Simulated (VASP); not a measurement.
# RbLuO2 (R-3m) in VASP: further runs, part 2 of 2

VASP 6.6.1. The steps go on from the part before.

### Step 3. Electric field gradients, PBEsol (zz strain of +2 %)

Contents of INCAR:

```
PREC = Accurate ; ENCUT = 520
EDIFF = 1E-8 ; ISMEAR = -1
SIGMA = 0.03 ; LREAL = False
LASPH = True ; NELM = 80
ALGO = Normal ; ISIF = 2
LWAVE = False ; LCHARG = False
GGA = PS ; LEFG = True
NBANDS = 31
```

Contents of KPOINTS:

```
Automatic mesh
0
Gamma
  10 10 10
```

Contents of POSCAR:

```
RbLuO2
1.0
    1.7000007853      0.9814959110      6.5109966000
   -1.7000007853      0.9814959110      6.5109966000
    0.0000000000     -1.9629918220      6.5109966000
Rb Lu O
1 1 2
Direct
    0.0000000000      0.0000000000      0.0000000000
    0.5000000000      0.5000000000      0.5000000000
    0.2230000000      0.2230000000      0.2230000000
    0.7770000000      0.7770000000      0.7770000000
```

Potentials or basis: VASP PAW PBE potentials, release 64 (Rb_sv, Lu, O).

Run with:

```
> cat potpaw_PBE.64/Rb_sv/POTCAR potpaw_PBE.64/Lu/POTCAR potpaw_PBE.64/O/POTCAR > POTCAR
> mpirun -np 1 vasp_std > vasp.out
```

OUTCAR:

```text
PREC = Accurate
   ENCUT = 520
   EDIFF = 1E-8
   ISMEAR = -1
   LREAL = False
   LASPH = True
   NELM = 80
   ISIF = 2
   GGA = PS

 ion  position               nearest neighbor table
   1  0.000  0.000  0.000-   4 2.92   3 2.92   4 2.92   4 2.92   3 2.92   3 2.92   2 3.80   2 3.80
                             2 3.80   2 3.80   2 3.80   2 3.80
   2  0.500  0.500  0.500-   3 2.25   4 2.25   3 2.25   3 2.25   4 2.25   4 2.25   1 3.80   1 3.80
                             1 3.80   1 3.80   1 3.80   1 3.80
   3  0.223  0.223  0.223-   2 2.25   2 2.25   2 2.25   1 2.92   1 2.92   1 2.92
   4  0.777  0.777  0.777-   2 2.25   2 2.25   2 2.25   1 2.92   1 2.92   1 2.92

  LATTYP: Found a trigonal (rhomboedric) cell.
 ALAT       =     6.8004715732
 COS(alpha) =     0.8750172200
[... 1048 lines left out ...]
   1      57.518    57.518  -115.036    -0.000     0.000    -0.000
   2     -99.676   -99.676   199.352    -0.000    -0.000    -0.000
   3      -0.234    -0.234     0.468     0.000     0.000    -0.000
   4      -0.234    -0.234     0.468    -0.000    -0.000    -0.000
---------------------------------------------------------------------

 Electric field gradients after diagonalization (V/A^2)
 (convention: |V_zz| > |V_xx| > |V_yy|)
----------------------------------------------------------------------
 ion       V_xx      V_yy      V_zz     asymmetry (V_yy - V_xx)/ V_zz
----------------------------------------------------------------------
   1      57.518    57.518  -115.036       0.000
   2     -99.676   -99.676   199.352       0.000
   3      -0.234    -0.234     0.468       0.000
   4      -0.234    -0.234     0.468       0.000
----------------------------------------------------------------------

           NMR quadrupolar parameters

 Cq : quadrupolar parameter    Cq=e*Q*V_zz/h
 eta: asymmetry parameters     (V_yy - V_xx)/ V_zz
 Q  : nuclear electric quadrupole moment in mb (millibarn)
----------------------------------------------------------------------
 ion       Cq(MHz)       eta       Q (mb)
----------------------------------------------------------------------
   1      -0.278       0.000       1.000
   2       0.482       0.000       1.000
   3       0.001       0.000       1.000
   4       0.001       0.000       1.000
----------------------------------------------------------------------
```

OSZICAR:

```text
N       E                     dE             d eps       ncg     rms          rms(c)
DAV:   1     0.349911790416E+03    0.34991E+03   -0.20341E+04 10549   0.445E+03
DAV:   2     0.105487484915E+02   -0.33936E+03   -0.31573E+03  9241   0.672E+02
DAV:   3    -0.288451967156E+02   -0.39394E+02   -0.38781E+02  8716   0.137E+02
[... 11 lines left out ...]
DAV:  15    -0.273318213650E+02    0.64286E-06   -0.25769E-06 12043   0.444E-02    0.119E-03
DAV:  16    -0.273318214196E+02   -0.54601E-07   -0.10474E-06 10087   0.102E-02    0.168E-03
DAV:  17    -0.273318214127E+02    0.69249E-08   -0.10189E-07 10946   0.278E-03    0.783E-04
DAV:  18    -0.273318213990E+02    0.13730E-07   -0.21005E-08  7674   0.230E-03    0.205E-04
DAV:  19    -0.273318213955E+02    0.34743E-08   -0.22427E-08  6765   0.969E-04
   1 F= -.27331821E+02 E0= -.27331821E+02  d E =-.210902E-11
```

stdout:

```text
POSCAR found type information on POSCAR RbLuO
 POSCAR found :  3 types and       4 ions
 scaLAPACK will be used
 -----------------------------------------------------------------------------
|                                                                             |
|                                                                             |
|     You enforced a specific xc type in the INCAR file but a different       |
|     I HOPE YOU KNOW WHAT YOU ARE DOING!                                     |
|                                                                             |
 -----------------------------------------------------------------------------

 LDA part: xc-table for (Slater+PW92), standard interpolation
 POSCAR, INCAR and KPOINTS ok, starting setup
 FFT: planning ... GRIDC
 FFT: planning ... GRID_SOFT
 FFT: planning ... GRID
 WAVECAR not read
 entering main loop
ion   1

ion   2

ion   3

ion   4
```

Wall time 12 min (1 thread of AMD EPYC 9R45 (Zen 5), shared host); peak memory 0.55 GiB.

What came out:

```yaml
Free_energy: -27.3318 eV
Pressure: -0.3 GPa
Largest_force: 0.437 eV/Å
Band_gap_on_the_k_mesh: 3.12 eV
Largest_electric_field_gradient_by_atom: Rb -115.0; Lu +199.4; O +0.5 V/Å²
```

Forces on the atoms (eV/Å):
```
Rb   0.000  0.000  0.000
Lu   0.000  0.000  0.000
O    0.000  0.000  0.437
O    0.000  0.000 -0.437
```

Levels at points of the mesh, in eV from the valence-band top:
```tsv
k point	band 19	band 20	band 21	band 22	band 23	band 24	band 25	band 26	band 27	band 28
(0.00, 0.00, 0.00)	-1.74	-1.63	-0.13	0.00	0.00	3.12	4.82	6.21	6.21	7.60
(0.50, 0.00, 0.00)	-1.71	-1.59	-1.36	-0.70	-0.60	4.04	4.78	6.75	7.00	8.53
(0.50, 0.50, 0.00)	-1.71	-1.71	-1.37	-0.50	-0.33	3.12	5.94	6.43	8.08	8.56
(0.50, 0.50, 0.50)	-1.74	-1.63	-0.68	-0.06	-0.06	3.82	5.13	6.44	6.44	6.67
```

Electric field gradients, principal values (V/Å²):
```csv
atom,least,middle,greatest (by size)
1 Rb,57.518,57.518,-115.036
2 Lu,-99.676,-99.676,199.352
3 O,-0.234,-0.234,0.468
4 O,-0.234,-0.234,0.468
```

Caveat: the cell differs from its parent crystal (zz strain of +2 %); without QUAD_EFG the Cq values of the log hold for a quadrupole moment of 1 mb, not for the nuclei; the PAW data sets were made with another functional, which shifts forces and pressure a little; spin-orbit coupling is left out, which moves the levels of the heavy elements.

### Step 4. Electric field gradients, PBEsol (16.93 Å³/atom)

This run uses another cell than the first one, of 16.93 Å³/atom.

Contents of INCAR:

```
SYSTEM = RbLuO2
PREC = Accurate
ENCUT = 520
EDIFF = 1E-8
ISMEAR = -1
SIGMA = 0.03
LREAL = .False.
LASPH = .True.
NELM = 100
ALGO = Normal
ISIF = 2
LWAVE = .False.
LCHARG = .False.
GGA = PS
LEFG = .True.
NBANDS = 31
```

Contents of KPOINTS:

```
regular mesh
0
Gamma
  10 10 10
  0 0 0
```

Contents of POSCAR:

```
RbLuO2
1.0
    1.7333425988      1.0007458160      6.5085251178
   -1.7333425988      1.0007458160      6.5085251178
    0.0000000000     -2.0014916320      6.5085251178
Rb Lu O
1 1 2
Direct
    0.0000000000      0.0000000000      0.0000000000
    0.5000000000      0.5000000000      0.5000000000
    0.2230000000      0.2230000000      0.2230000000
    0.7770000000      0.7770000000      0.7770000000
```

Potentials or basis: VASP PAW PBE potentials, release 64 (Rb_sv, Lu, O).

Run with:

```
> cat potpaw_PBE.64/Rb_sv/POTCAR potpaw_PBE.64/Lu/POTCAR potpaw_PBE.64/O/POTCAR > POTCAR
> mpirun -np 1 vasp_std > vasp.out
```

OUTCAR:

```text
SYSTEM = RbLuO2
   PREC = Accurate
   ENCUT = 520
   EDIFF = 1E-8
   ISMEAR = -1
   LREAL = .False.
   LASPH = .True.
   NELM = 100
   ISIF = 2
   GGA = PS

 ion  position               nearest neighbor table
   1  0.000  0.000  0.000-   4 2.94   3 2.94   4 2.94   4 2.94   3 2.94   3 2.94   2 3.82   2 3.82
                             2 3.82   2 3.82   2 3.82   2 3.82
   2  0.500  0.500  0.500-   3 2.28   4 2.28   3 2.28   3 2.28   4 2.28   4 2.28   1 3.82   1 3.82
                             1 3.82   1 3.82   1 3.82   1 3.82
   3  0.223  0.223  0.223-   2 2.28   2 2.28   2 2.28   1 2.94   1 2.94   1 2.94
   4  0.777  0.777  0.777-   2 2.28   2 2.28   2 2.28   1 2.94   1 2.94   1 2.94

  LATTYP: Found a trigonal (rhomboedric) cell.
 ALAT       =     6.8093221368
 COS(alpha) =     0.8704041616

  Lattice vectors:

 A1 = (   1.7333425988,   1.0007458160,   6.5085251178)
 A2 = (  -1.7333425988,   1.0007458160,   6.5085251178)
 A3 = (   0.0000000000,  -2.0014916320,   6.5085251178)

Analysis of symmetry for initial positions (statically):
=====================================================================
 Subroutine PRICEL returns:
 Original cell was already a primitive cell.

 Routine SETGRP: Setting up the symmetry group for a
 trigonal (rhombohedral) supercell.

 Subroutine GETGRP returns: Found 12 space group operations
 (whereof 12 operations were pure point group operations)
 out of a pool of 12 trial point group operations.

The static configuration has the point symmetry D_3d.

Analysis of symmetry for dynamics (positions and initial velocities):
=====================================================================
 Subroutine PRICEL returns:
 Original cell was already a primitive cell.

 Routine SETGRP: Setting up the symmetry group for a
 trigonal (rhombohedral) supercell.

 Subroutine GETGRP returns: Found 12 space group operations
 (whereof 12 operations were pure point group operations)
 out of a pool of 12 trial point group operations.

The dynamic configuration has the point symmetry D_3d.

 Subroutine INISYM returns: Found 12 space group operations
 (whereof 12 operations are pure point group operations),
 and found     1 'primitive' translations

----------------------------------------------------------------------------------------

                                     Primitive cell

  volume of cell :      67.7395

  direct lattice vectors                    reciprocal lattice vectors
     1.733342599  1.000745816  6.508525118     0.288459997  0.166542457  0.051214880
    -1.733342599  1.000745816  6.508525118    -0.288459997  0.166542457  0.051214880
     0.000000000 -2.001491632  6.508525118     0.000000000 -0.333084913  0.051214880

  length of vectors
     6.809322137  6.809322137  6.809322137     0.336999293  0.336999293  0.336999293

  position of ions in fractional coordinates (direct lattice)
     0.000000000  0.000000000  0.000000000
     0.500000000  0.500000000  0.500000000
     0.223000000  0.223000000  0.223000000
     0.777000000  0.777000000  0.777000000

  ion indices of the primitive-cell ions
   primitive index   ion index
                 1           1
                 2           2
                 3           3
                 4           4
[... 89 lines left out ...]
   IALGO  =     38    algorithm
   IMIX   =      4    mixing-type and parameters
     AMIX     =   0.40;   BMIX     =  1.00
     AMIX_MAG =   1.60;   BMIX_MAG =  1.00
  volume/ion in A,a.u.               =      16.93       114.28
  Fermi-wavevector in a.u.,A,eV,Ry     =   1.438954  2.719228 28.172050  2.070587
  Thomas-Fermi vector in A             =   2.557863
   LORBIT       =      0    0 simple, 1 ext, 2 COOP (PROOUT), +10 PAW based schemes
   GGA     = PS    functional components
   LHFCALC =     F    Hartree Fock is set to
   AEXX    =    0.0000 exact exchange contribution
   IVDW    =     0    specifies the selected vdW correction
   LEPSILON=     F    determine dielectric tensor
   LRPA    =     F    only Hartree local field effects (RPA)
 non-spin polarized calculation
  energy-cutoff  :      520.00
  volume of cell :       67.74
 maximum number of plane-waves:      1853
 NGX is ok and might be reduce to    54
   NGX = 25   NGY = 25   NGZ = 25

 number of electron      46.0000006 magnetization

 Free energy of the ion-electron system (eV)
  ---------------------------------------------------
  ext. energy  EPLUGINS =         0.00000000
  ---------------------------------------------------
  free energy    TOTEN  =       -27.29287995 eV

  energy without entropy =      -27.29287995  energy(sigma->0) =      -27.29287995

 E-fermi :   1.8655     XC(G=0): -10.5395

 val. band max:        1.1145438208   @ k =   0.0000   0.0000   0.0000
 cond. band min:       4.1482708787   @ k =   0.0000   0.0000   0.0000
 fundamental gap:      3.0337270579
 Fermi energy:         1.8654683645

 k-point     1 :       0.0000    0.0000    0.0000
  band No.  band energies     occupation
      1     -52.2077      2.00000
      2     -25.0125      2.00000
      3     -23.2500      2.00000
      4     -22.7199      2.00000
      5     -22.7199      2.00000
      6     -14.9841      2.00000
[... 805 lines left out ...]
     30       9.8198      0.00000
     31      11.2044      0.00000

 [... further k-points ...]

------------------------ aborting loop because EDIFF is reached ----------------------------------------

  FORCE on cell =-STRESS in cart. coord.  units (eV):
  Direction    XX          YY          ZZ          XY          YZ          ZX
  --------------------------------------------------------------------------------------
  -------------------------------------------------------------------------------------
  Total       -2.1242218     -2.1242218     -1.1018751     -0.0000000      0.0000000      0.0000000
  in kB      -50.2421736    -50.2421736    -26.0615917     -0.0000000      0.0000000      0.0000000
  external PRESSURE =     -42.1819796 kB  Pullay stress =       0.0000000 kB

 VOLUME and BASIS-vectors are now :
 -----------------------------------------------------------------------------
  energy-cutoff  :      520.00
  volume of cell :       67.74
      direct lattice vectors                 reciprocal lattice vectors
     1.733342599  1.000745816  6.508525118     0.288459997  0.166542457  0.051214880
    -1.733342599  1.000745816  6.508525118    -0.288459997  0.166542457  0.051214880
     0.000000000 -2.001491632  6.508525118     0.000000000 -0.333084913  0.051214880

 POSITION                                       TOTAL-FORCE (eV/Angst)
 -----------------------------------------------------------------------------------
      0.00000      0.00000      0.00000        -0.000000      0.000000     -0.000000
      0.00000      0.00000      9.76279         0.000000      0.000000     -0.000000
      0.00000      0.00000      4.35420        -0.000000     -0.000000      0.180493
      0.00000      0.00000     15.17137        -0.000000     -0.000000     -0.180493
 -----------------------------------------------------------------------------------
    total drift:                               -0.000000     -0.000000      0.000000

  FREE ENERGIE OF THE ION-ELECTRON SYSTEM (eV)
  ---------------------------------------------------
  free  energy   TOTEN  =       -27.2928799519 eV

  energy  without entropy=      -27.2928799519  energy(sigma->0) =      -27.29287995

 Electric field gradients (V/A^2)
---------------------------------------------------------------------
 ion       V_xx      V_yy      V_zz      V_xy      V_xz      V_yz
---------------------------------------------------------------------
   1      52.479    52.479  -104.958    -0.000     0.000     0.000
   2    -103.247  -103.247   206.494    -0.000     0.000    -0.000
   3       1.066     1.066    -2.131     0.000     0.000    -0.000
   4       1.066     1.066    -2.131    -0.000    -0.000    -0.000
---------------------------------------------------------------------

 Electric field gradients after diagonalization (V/A^2)
 (convention: |V_zz| > |V_xx| > |V_yy|)
----------------------------------------------------------------------
 ion       V_xx      V_yy      V_zz     asymmetry (V_yy - V_xx)/ V_zz
----------------------------------------------------------------------
   1      52.479    52.479  -104.958       0.000
   2    -103.247  -103.247   206.494       0.000
   3       1.066     1.066    -2.131       0.000
   4       1.066     1.066    -2.131       0.000
----------------------------------------------------------------------

           NMR quadrupolar parameters

 Cq : quadrupolar parameter    Cq=e*Q*V_zz/h
 eta: asymmetry parameters     (V_yy - V_xx)/ V_zz
 Q  : nuclear electric quadrupole moment in mb (millibarn)
----------------------------------------------------------------------
 ion       Cq(MHz)       eta       Q (mb)
----------------------------------------------------------------------
   1      -0.254       0.000       1.000
   2       0.499       0.000       1.000
   3      -0.005       0.000       1.000
   4      -0.005       0.000       1.000
----------------------------------------------------------------------
```

stdout:

```text
POSCAR found type information on POSCAR RbLuO
 POSCAR found :  3 types and       4 ions
 scaLAPACK will be used
 -----------------------------------------------------------------------------
|                                                                             |
|                                                                             |
|     You enforced a specific xc type in the INCAR file but a different       |
|     I HOPE YOU KNOW WHAT YOU ARE DOING!                                     |
|                                                                             |
 -----------------------------------------------------------------------------

 LDA part: xc-table for (Slater+PW92), standard interpolation
 POSCAR, INCAR and KPOINTS ok, starting setup
 FFT: planning ... GRIDC
 FFT: planning ... GRID_SOFT
 FFT: planning ... GRID
 WAVECAR not read
 entering main loop
ion   1

ion   2

ion   3

ion   4
```

It took 11 min on 1 thread of AMD EPYC 9R45 (Zen 5), shared host; peak memory 0.55 GiB.

Results:

| Item | Value |
| --- | --- |
| Free energy | -27.2929 eV |
| Pressure | -4.2 GPa |
| Largest force | 0.180 eV/Å |
| Band gap on the k mesh | 3.03 eV |
| Largest electric field gradient by atom | Rb -105.0; Lu +206.5; O -2.1 V/Å² |

Forces on the atoms (eV/Å):
```
Rb   0.000  0.000  0.000
Lu   0.000  0.000  0.000
O    0.000  0.000  0.180
O    0.000  0.000 -0.180
```

Electric field gradients, principal values (V/Å²):
```
atom     least    middle  greatest (by size)
1 Rb    52.479    52.479            -104.958
2 Lu  -103.247  -103.247             206.494
 3 O     1.066     1.066              -2.131
 4 O     1.066     1.066              -2.131
```

Caveat: the cell stands under tension; without QUAD_EFG the Cq values of the log hold for a quadrupole moment of 1 mb, not for the nuclei; the PAW data sets were made with another functional, which shifts forces and pressure a little; spin-orbit coupling is left out, which moves the levels of the heavy elements.
